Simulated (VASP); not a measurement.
# GW-BSE spectrum of AlAs, part 2 of 3

What does the electron-hole attraction do to the spectrum of AlAs? The cell is of the zinc-blende type, one of the forms listed for this formula. The start is a cell from a database of measured crystal structures.

VASP 6.6.1, plane waves and PAW; the level of theory is named at each step.

So far. Step 2 (Ground state): The cell has a gap of 1.43 eV on mesh and path and a pressure of +2.7 GPa, which holds the misfit of the given cell and coordinates with this functional, and any error of cutoff, mesh and data sets. Spin-orbit coupling is left out, which can shift or reorder these edges. Step 3 (Empty bands): WAVECAR now holds 104 bands for 8 electrons.

### Step 4. G0W0

This step: G0W0 on PBE; plane waves and PAW (Al_GW, As_GW) (VASP 6.6.1).

G0W0 keeps orbitals and screening fixed and shifts each of the lowest NBANDSGW levels once. LWAVE keeps the quasiparticle levels in WAVECAR, and the W files hold the screened interaction for the next step.

Input file INCAR:

```
SYSTEM = AlAs
PREC = Accurate
ENCUT = 300
ISMEAR = 0
SIGMA = 0.01
LREAL = .FALSE.
GGA = PE
NBANDS = 104
ALGO = EVGW0
NELMGW = 1
ENCUTGW = 100
NOMEGA = 48
PRECFOCK = Fast
NBANDSGW = 16
LWAVE = .TRUE.
LCHARG = .FALSE.
```

Input file POSCAR:

```
AlAs
1.0
    0.0000000000      2.8304000000      2.8304000000
    2.8304000000      0.0000000000      2.8304000000
    2.8304000000      2.8304000000      0.0000000000
Al As
1 1
Direct
    0.0000000000      0.0000000000      0.0000000000
    0.2500000000      0.2500000000      0.2500000000
```

Input file KPOINTS:

```
Automatic mesh
0
Gamma
6 6 6
0 0 0
```

Potentials, in the order of the species: Al_GW and As_GW (PBE family, release 64).

Launch:

```bash
$ mpirun -np 8 vasp_std
```

The program printed:

```text
[banner, memory and clock lines left out]
running    8 mpi-ranks, on    1 nodes
 distrk:  each k-point on    8 cores,    1 groups
 distr:  one band on    1 cores,    8 groups

 POSCAR found type information on POSCAR AlAs
 POSCAR found :  2 types and       2 ions
 [... a notice as in an earlier step ...]

|                                                                             |
|           W    W    AA    RRRRR   N    N  II  N    N   GGGG   !!!           |
|           W    W   A  A   R    R  NN   N  II  NN   N  G    G  !!!           |
|           W    W  A    A  R    R  N N  N  II  N N  N  G       !!!           |
|           W WW W  AAAAAA  RRRRR   N  N N  II  N  N N  G  GGG   !            |
|           WW  WW  A    A  R   R   N   NN  II  N   NN  G    G                |
|           W    W  A    A  R    R  N    N  II  N    N   GGGG   !!!           |
|                                                                             |
|     The default for ENCUTGWSOFT is different in this version of VASP.       |
|     please manually set ENCUTGWSOFT =100 in the INCAR file.                 |
|                                                                             |

 LDA part: xc-table for (Slater+PW92), standard interpolation
 found WAVECAR, reading the header
 POSCAR, INCAR and KPOINTS ok, starting setup
 FFT: planning ... GRIDC
 FFT: planning ... GRID_SOFT
 FFT: planning ... GRID
 reading WAVECAR
 the WAVECAR file was read successfully
 initial charge from wavefunction
 available memory per node:    138.31 GB, setting MAXMEM to    141631

 The Fermi energy was updated, please check that it is located mid-gap
 values below the HOMO (VB) or above the LUMO (CB) will cause erroneous energies
 E-fermi :   4.1464

 calculate exact exchange contribution
 the WAVEDER file was read successfully
energies w=
    0.000    0.000    0.576    0.000    1.151    0.000    1.720    0.000
    2.283    0.000    2.838    0.000    3.384    0.000    3.920    0.000
    4.446    0.000    4.963    0.000    5.470    0.000    5.969    0.000
    6.461    0.000    6.947    0.000    7.428    0.000    7.907    0.000
    8.385    0.000    8.864    0.000    9.347    0.000    9.834    0.000
   10.330    0.000   10.835    0.000   11.354    0.000   11.891    0.000
   12.447    0.000   13.028    0.000   13.639    0.000   14.286    0.000
   14.974    0.000   15.714    0.000   16.513    0.000   17.385    0.000
   18.345    0.000   19.410    0.000   20.606    0.000   21.963    0.000
   23.523    0.000   25.341    0.000   27.494    0.000   30.088    0.000
   33.283    0.000   37.319    0.000   42.579    0.000   49.719    0.000
   59.951    0.000   75.803    0.000  103.557    0.000  164.373    0.000
 responsefunction array rank=     120
 LDA part: xc-table for (Slater+PW92), standard interpolation

 min. memory requirement per mpi rank    127.5 MB, per node   1020.0 MB

 allocating   6 responsefunctions rank=   120
 shmem allocating  48 responsefunctions rank=   120
 response function shared by NCSHMEM nodes    1
 Doing            6  frequencies on each core in blocks of           48
NQ=   1    0.0000    0.0000    0.0000,
|.........|.........|.........|.........|.........|.........|.........|.........
 performed        226000 updates of chi_q(r,r)
 total number of BLAS operations         23.09 Gflops
NQ=   2    0.1667    0.0000    0.0000,
|.........|.........|.........|.........|.........|.........|.........|.........
 performed        678000 updates of chi_q(r,r)
 total number of BLAS operations         62.23 Gflops
NQ=   3    0.3333    0.0000    0.0000,
|.........|.........|.........|.........|.........|.........|.........|.........
 performed       1130000 updates of chi_q(r,r)
 total number of BLAS operations         96.99 Gflops
NQ=   4    0.5000    0.0000    0.0000,
|.........|.........|.........|.........|.........|.........|.........|.........
 performed       1502000 updates of chi_q(r,r)
 total number of BLAS operations        131.74 Gflops
NQ=   5    0.1667    0.1667    0.0000,
|.........|.........|.........|.........|.........|.........|.........|.........
 performed       1954000 updates of chi_q(r,r)
 total number of BLAS operations        171.64 Gflops
NQ=   6    0.3333    0.1667    0.0000,
|.........|.........|.........|.........|.........|.........|.........|.........
 performed       2692000 updates of chi_q(r,r)
 total number of BLAS operations        234.32 Gflops
NQ=   7    0.5000    0.1667    0.0000,
|.........|.........|.........|.........|.........|.........|.........|.........
 performed       3430000 updates of chi_q(r,r)
 total number of BLAS operations        299.47 Gflops
NQ=   8   -0.3333    0.1667    0.0000,
|.........|.........|.........|.........|.........|.........|.........|.........
 performed       4168000 updates of chi_q(r,r)
 total number of BLAS operations        362.15 Gflops
NQ=   9   -0.1667    0.1667    0.0000,
|.........|.........|.........|.........|.........|.........|.........|.........
 performed       4800000 updates of chi_q(r,r)
 total number of BLAS operations        411.71 Gflops
NQ=  10    0.3333    0.3333    0.0000,
|.........|.........|.........|.........|.........|.........|.........|.........
 performed       5252000 updates of chi_q(r,r)
 total number of BLAS operations        450.85 Gflops
NQ=  11    0.5000    0.3333    0.0000,
|.........|.........|.........|.........|.........|.........|.........|.........
 performed       5990000 updates of chi_q(r,r)
 total number of BLAS operations        512.32 Gflops
NQ=  12   -0.3333    0.3333    0.0000,
|.........|.........|.........|.........|.........|.........|.........|.........
 performed       6622000 updates of chi_q(r,r)
 total number of BLAS operations        563.90 Gflops
NQ=  13    0.5000    0.5000    0.0000,
|.........|.........|.........|.........|.........|.........|.........|.........
 performed       6947000 updates of chi_q(r,r)
 total number of BLAS operations        594.31 Gflops
NQ=  14    0.5000    0.3333    0.1667,
|.........|.........|.........|.........|.........|.........|.........|.........
 performed       7785000 updates of chi_q(r,r)
 total number of BLAS operations        662.73 Gflops
NQ=  15   -0.3333    0.3333    0.1667,
|.........|.........|.........|.........|.........|.........|.........|.........
 performed       8570000 updates of chi_q(r,r)
 total number of BLAS operations        730.67 Gflops
NQ=  16   -0.3333    0.5000    0.1667,
|.........|.........|.........|.........|.........|.........|.........|.........
 performed       9205000 updates of chi_q(r,r)
 total number of BLAS operations        785.65 Gflops
 resolving degeneracies of screened two electron integrals

 calculate QP shifts <psi_nk| G(iteration)W_0 |psi_nk>: iteration 1
 writing wavefunctions
 entering main loop
```

It took 29 s on 8 MPI ranks of Intel Xeon Platinum 8559C (Emerald Rapids), shared host; peak memory 1.5 GiB; 3.7 min of CPU time.

From OUTCAR (step 4):

```text
The static configuration has the point symmetry T_d .

 Found     16 irreducible k-points:

   k-points           NKPTS =     16   k-points in BZ     NKDIM =    216   number of bands    NBANDS=    104

   NELECT =       8.0000    total number of electrons

 E-fermi :   4.1464

 QP shifts <psi_nk| G(iteration)W_0 |psi_nk>: iteration 1
 for sc-GW calculations column KS-energies equals QP-energies in previous step
 and V_xc(KS)=  KS-energies - (<T + V_ion + V_H > + <T+V_H+V_ion>^1  + <V_x>^1)
 k-point   1 :       0.0000    0.0000    0.0000
  band No.  KS-energies  QP-energies   sigma(KS)   V_xc(KS)     V^pw_x(r,r')   Z            occupation Imag(sigma)
      1      -8.4377      -8.8698     -11.5521     -10.8967     -17.8966       0.6592       2.0000       1.1268
      2       3.4305       2.9383     -11.9158     -11.2748     -13.0719       0.7679       2.0000       0.0580
      3       3.4305       2.9383     -11.9158     -11.2748     -13.0719       0.7679       2.0000       0.0580
      4       3.4305       2.9383     -11.9158     -11.2748     -13.0719       0.7679       2.0000       0.0580
      5       5.4773       5.9606      -9.3199      -9.9441      -5.7848       0.7743       0.0000      -0.0663
      6       7.7140       7.9451      -8.8476      -9.1535      -4.6428       0.7557       0.0000      -0.0904
      7       7.7140       7.9451      -8.8476      -9.1535      -4.6428       0.7557       0.0000      -0.0904
      8       7.7140       7.9451      -8.8476      -9.1535      -4.6428       0.7557       0.0000      -0.0904
    ...

 k-point   2 :       0.1667    0.0000    0.0000
  band No.  KS-energies  QP-energies   sigma(KS)   V_xc(KS)     V^pw_x(r,r')   Z            occupation Imag(sigma)
      1      -8.1692      -8.5928     -11.6129     -10.9769     -17.8551       0.6661       2.0000       1.0925
      2       1.3327       0.8182     -11.2310     -10.5383     -12.9230       0.7428       2.0000       0.0805
      3       3.1670       2.6581     -11.8083     -11.1436     -13.0220       0.7656       2.0000       0.0592
      4       3.1670       2.6581     -11.8083     -11.1436     -13.0220       0.7656       2.0000       0.0592
      5       6.2486       6.6146      -9.1407      -9.6170      -5.4173       0.7683       0.0000      -0.0715
      6       8.1506       8.3908      -8.9302      -9.2500      -4.5945       0.7509       0.0000      -0.0985
      7       8.1506       8.3908      -8.9302      -9.2500      -4.5945       0.7509       0.0000      -0.0985
      8       8.6208       8.9162      -9.3736      -9.7668      -5.0886       0.7512       0.0000      -0.1040
    ...

 k-point   3 :       0.3333    0.0000    0.0000
  band No.  KS-energies  QP-energies   sigma(KS)   V_xc(KS)     V^pw_x(r,r')   Z            occupation Imag(sigma)
      1      -7.4895      -7.8812     -11.8231     -11.2440     -17.8011       0.6764       2.0000       0.9946
      2      -1.0645      -1.6578     -10.8222      -9.9833     -13.6851       0.7072       2.0000       0.1833
      3       2.7659       2.2294     -11.7263     -11.0209     -13.0811       0.7607       2.0000       0.0635
      4       2.7659       2.2294     -11.7263     -11.0209     -13.0811       0.7607       2.0000       0.0635
      5       5.7928       6.0922      -8.8960      -9.2839      -5.2480       0.7721       0.0000      -0.0693
      6       8.2894       8.4975      -8.6718      -8.9481      -4.3000       0.7531       0.0000      -0.1027
      7       8.2894       8.4975      -8.6718      -8.9481      -4.3000       0.7531       0.0000      -0.1027
      8      10.9285      11.1000      -8.7979      -9.0312      -3.7354       0.7351       0.0000      -0.2247
    ...

[... 7 parts as in an earlier step ...]

[... 5 further parts left out ...]
```

This step gave:

```
quasiparticle gap on the mesh                 : 1.965 eV
smallest direct quasiparticle gap on the mesh : 3.022 eV
gap of the starting orbitals on the mesh      : 1.432 eV
```

GW takes the gap from 1.432 to 1.965 eV. Spin-orbit coupling is left out. The value holds for 104 bands, ENCUTGW = 100 eV and this mesh, and isn't shown to be converged in them.

### Step 5. BSE, Tamm-Dancoff

This step: BSE on G0W0 on PBE; plane waves and PAW (Al_GW, As_GW) (VASP 6.6.1).

The Bethe-Salpeter equation adds the screened attraction of electron and hole to the quasiparticle pairs; ANTIRES = 0 leaves out the coupling to antiresonant pairs.

Input file INCAR:

```
SYSTEM = AlAs
PREC = Accurate
ENCUT = 300
ISMEAR = 0
SIGMA = 0.01
LREAL = .FALSE.
GGA = PE
NBANDS = 104
ALGO = BSE
NBANDSO = 4
NBANDSV = 4
OMEGAMAX = 25
NEDOS = 1000
CSHIFT = 0.1
PRECFOCK = Fast
LWAVE = .FALSE.
LCHARG = .FALSE.
ENCUTGW = 100
ANTIRES = 0
```

POSCAR is that of step 4.

KPOINTS is that of step 4.

Launch:

```bash
$ mpirun -np 8 vasp_std
```

The program printed:

```text
[banner, memory and clock lines left out]
running    8 mpi-ranks, on    1 nodes
 distrk:  each k-point on    8 cores,    1 groups
 distr:  one band on    1 cores,    8 groups

 POSCAR found type information on POSCAR AlAs
 POSCAR found :  2 types and       2 ions
|                                                                             |
|           W    W    AA    RRRRR   N    N  II  N    N   GGGG   !!!           |
|           W    W   A  A   R    R  NN   N  II  NN   N  G    G  !!!           |
|           W    W  A    A  R    R  N N  N  II  N N  N  G       !!!           |
|           W WW W  AAAAAA  RRRRR   N  N N  II  N  N N  G  GGG   !            |
|           WW  WW  A    A  R   R   N   NN  II  N   NN  G    G                |
|           W    W  A    A  R    R  N    N  II  N    N   GGGG   !!!           |
|                                                                             |
|     For optimal performance we recommend to set                             |
|       NCORE = 2 up to number-of-cores-per-socket                            |
|     NCORE specifies how many cores store one orbital (NPAR=cpu/NCORE).      |
|     This setting can greatly improve the performance of VASP for DFT.       |
|     The default, NCORE=1 might be grossly inefficient on modern             |
|     multi-core architectures or massively parallel machines. Do your        |
|     Unfortunately you need to use the default for GW and RPA                |
|     calculations (for HF NCORE is supported but not extensively tested      |
|     yet).                                                                   |
|                                                                             |

|                                                                             |
|           W    W    AA    RRRRR   N    N  II  N    N   GGGG   !!!           |
|           W    W   A  A   R    R  NN   N  II  NN   N  G    G  !!!           |
|           W    W  A    A  R    R  N N  N  II  N N  N  G       !!!           |
|           W WW W  AAAAAA  RRRRR   N  N N  II  N  N N  G  GGG   !            |
|           WW  WW  A    A  R   R   N   NN  II  N   NN  G    G                |
|           W    W  A    A  R    R  N    N  II  N    N   GGGG   !!!           |
|                                                                             |
|     The default for ENCUTGWSOFT is different in this version of VASP.       |
|     please manually set ENCUTGWSOFT =100 in the INCAR file.                 |
|                                                                             |

 LDA part: xc-table for (Slater+PW92), standard interpolation
 found WAVECAR, reading the header
 POSCAR, INCAR and KPOINTS ok, starting setup
 FFT: planning ... GRIDC
 FFT: planning ... GRID_SOFT
 FFT: planning ... GRID
 reading WAVECAR
 the WAVECAR file was read successfully
 initial charge from wavefunction
 available memory per node:    137.86 GB, setting MAXMEM to    141166

 The Fermi energy was updated, please check that it is located mid-gap
 values below the HOMO (VB) or above the LUMO (CB) will cause erroneous energies
 E-fermi :   3.9206

 the WAVEDER file was read successfully
 responsefunction array rank=     120

 min. memory requirement per mpi rank     90.7 MB, per node    725.3 MB

 Doing            0  frequencies on each core in blocks of            0
 Found all WFULLXXXX.tmp files
 reading now WFULL0001.tmp
 reading now WFULL0002.tmp
 reading now WFULL0003.tmp
 reading now WFULL0004.tmp
 reading now WFULL0005.tmp
 reading now WFULL0006.tmp
 reading now WFULL0007.tmp
 reading now WFULL0008.tmp
 reading now WFULL0009.tmp
 reading now WFULL0010.tmp
 reading now WFULL0011.tmp
 reading now WFULL0012.tmp
 reading now WFULL0013.tmp
 reading now WFULL0014.tmp
 reading now WFULL0015.tmp
 reading now WFULL0016.tmp
 parallelization over k-points
 Using distributed matrix
 Using distributed eigensolver
 allocating two-electron 4 orbital integral table    4    4    4    4
 BSE setting up matrix
 available memory per node:    137.72 GB, setting MAXMEM to    141028
 Calculate matrix elements of the BSE Hamiltonian:
 Workload is divided into blocks of two-electron 4 orbital integrals computed in
  parallel.
 Each block/integral has dimensions  of (   4,   4,   4,   4) orbitals
 Total number of blocks/integrals:                23436
 Number of spins:                                     1
 Number of kpoints:                                 216
 Spin channel:                                        1
  Number of blocks of unoccupied bands:               1
  Number of blocks of occupied bands:                 1
 Number of rows/columns of blocks:                  216

                                                        Time (sec)
               Integrals                 Ranks       Real         CPU
  [         1 -       1728/     23436]     8         0.51        0.00
  [      1729 -       3456/     23436]     8         0.98        0.00
  [      3457 -       5184/     23436]     8         1.46        0.00
  [      5185 -       6912/     23436]     8         1.93        0.00
  [      6913 -       8640/     23436]     8         2.39        0.00
  [      8641 -      10368/     23436]     8         2.87        0.00
  [     10369 -      12096/     23436]     8         3.36        0.00
  [     12097 -      13824/     23436]     8         3.84        0.00
  [     13825 -      15552/     23436]     8         4.33        0.00
  [     15553 -      17280/     23436]     8         4.83        0.00
  [     17281 -      19008/     23436]     8         5.31        0.00
  [     19009 -      20736/     23436]     8         5.83        0.00
  [     20737 -      22464/     23436]     8         6.32        0.00
  [     22465 -      23328/     23436]     8         6.56        0.00
  [     23329 -      23436/     23436]     8         6.62        0.00

 BSE redistributing all elements
 BSE diagonalizing matrix PDSYEVX_ZHEEVX_DESC
 BSE calculating oscillator strength
```

Run time: 11 s. Hardware: 8 MPI ranks; peak memory 2.3 GiB.

OUTCAR, selected parts (step 5):

```text
   NELECT =       8.0000    total number of electrons

 E-fermi :   3.9206

[... 8 parts as in an earlier step ...]

[... 2 further parts left out ...]
```

Numbers from this step:

```
lowest excitation : 2.830 eV
```

The imaginary dielectric function, xx has structure finer than the step of the table below, so its rows give means over 1 eV, whole bins alone (the curve runs from 0 to 25 eV). Peaks (eV: height): 3.6: 51.9, 4.4: 44.4.

From 4 filled and 4 empty bands alone, without any pair above OMEGAMAX = 25 eV, so strength is missing wherever others contribute; lines are broadened by CSHIFT, which also makes the tail under the first line. The imaginary dielectric function, xx by photon energy; means over each step:

```csv
photon energy (eV),"imaginary dielectric function, xx"
1,0.141
2,0.594
3,8.00
4,26.2
5,14.7
6,5.55
7,5.81
8,3.35
9,1.06
10,0.814
11,0.654
12,0.283
13,0.247
14,0.269
15,0.119
16,0.147
17,0.101
18,0.0884
19,0.0520
20,0.0101
21,0.00807
22,0.00551
23,0.00459
```

Some of the lowest 40 states alone, with states under 2.5 meV apart joined, scaled to the strongest line shown. Lines of the exciton spectrum (strongest = 100):

```
position (eV)  lines merged  oscillator strength
        2.830             3                   20
        3.559             3                  100
        3.582             3                  0.0
        3.588             2                  0.0
        3.668             3                   17
        3.679            13                  0.0
```

The lowest excitation lies at 2.830 eV, -192 meV against the direct gap of these orbitals, a distance that this coarse mesh makes far too large. Peak heights aren't converged with the mesh, least of all at the onset.

[end of part 2 of 3]

[Lines on the potential files, build, host, timing and source positions are cut from VASP's logs without a mark.]

[Logs are printed without paths, hosts, clocks, repeated set-up lines and the standing remarks that a program may print on its own settings, such as how far it seeks lower states.]

[Hosts, paths, dates, database ids (printed as entryN), source tags and the programs' standing remarks are cut or masked in the printed files.]

[Pressures printed for these runs are not shown converged in the cutoff: they can be off by several GPa and have the wrong sign.]

[In band tables of VASP the shares of atoms and orbitals are scaled to a sum of 1 inside the atoms' spheres.]
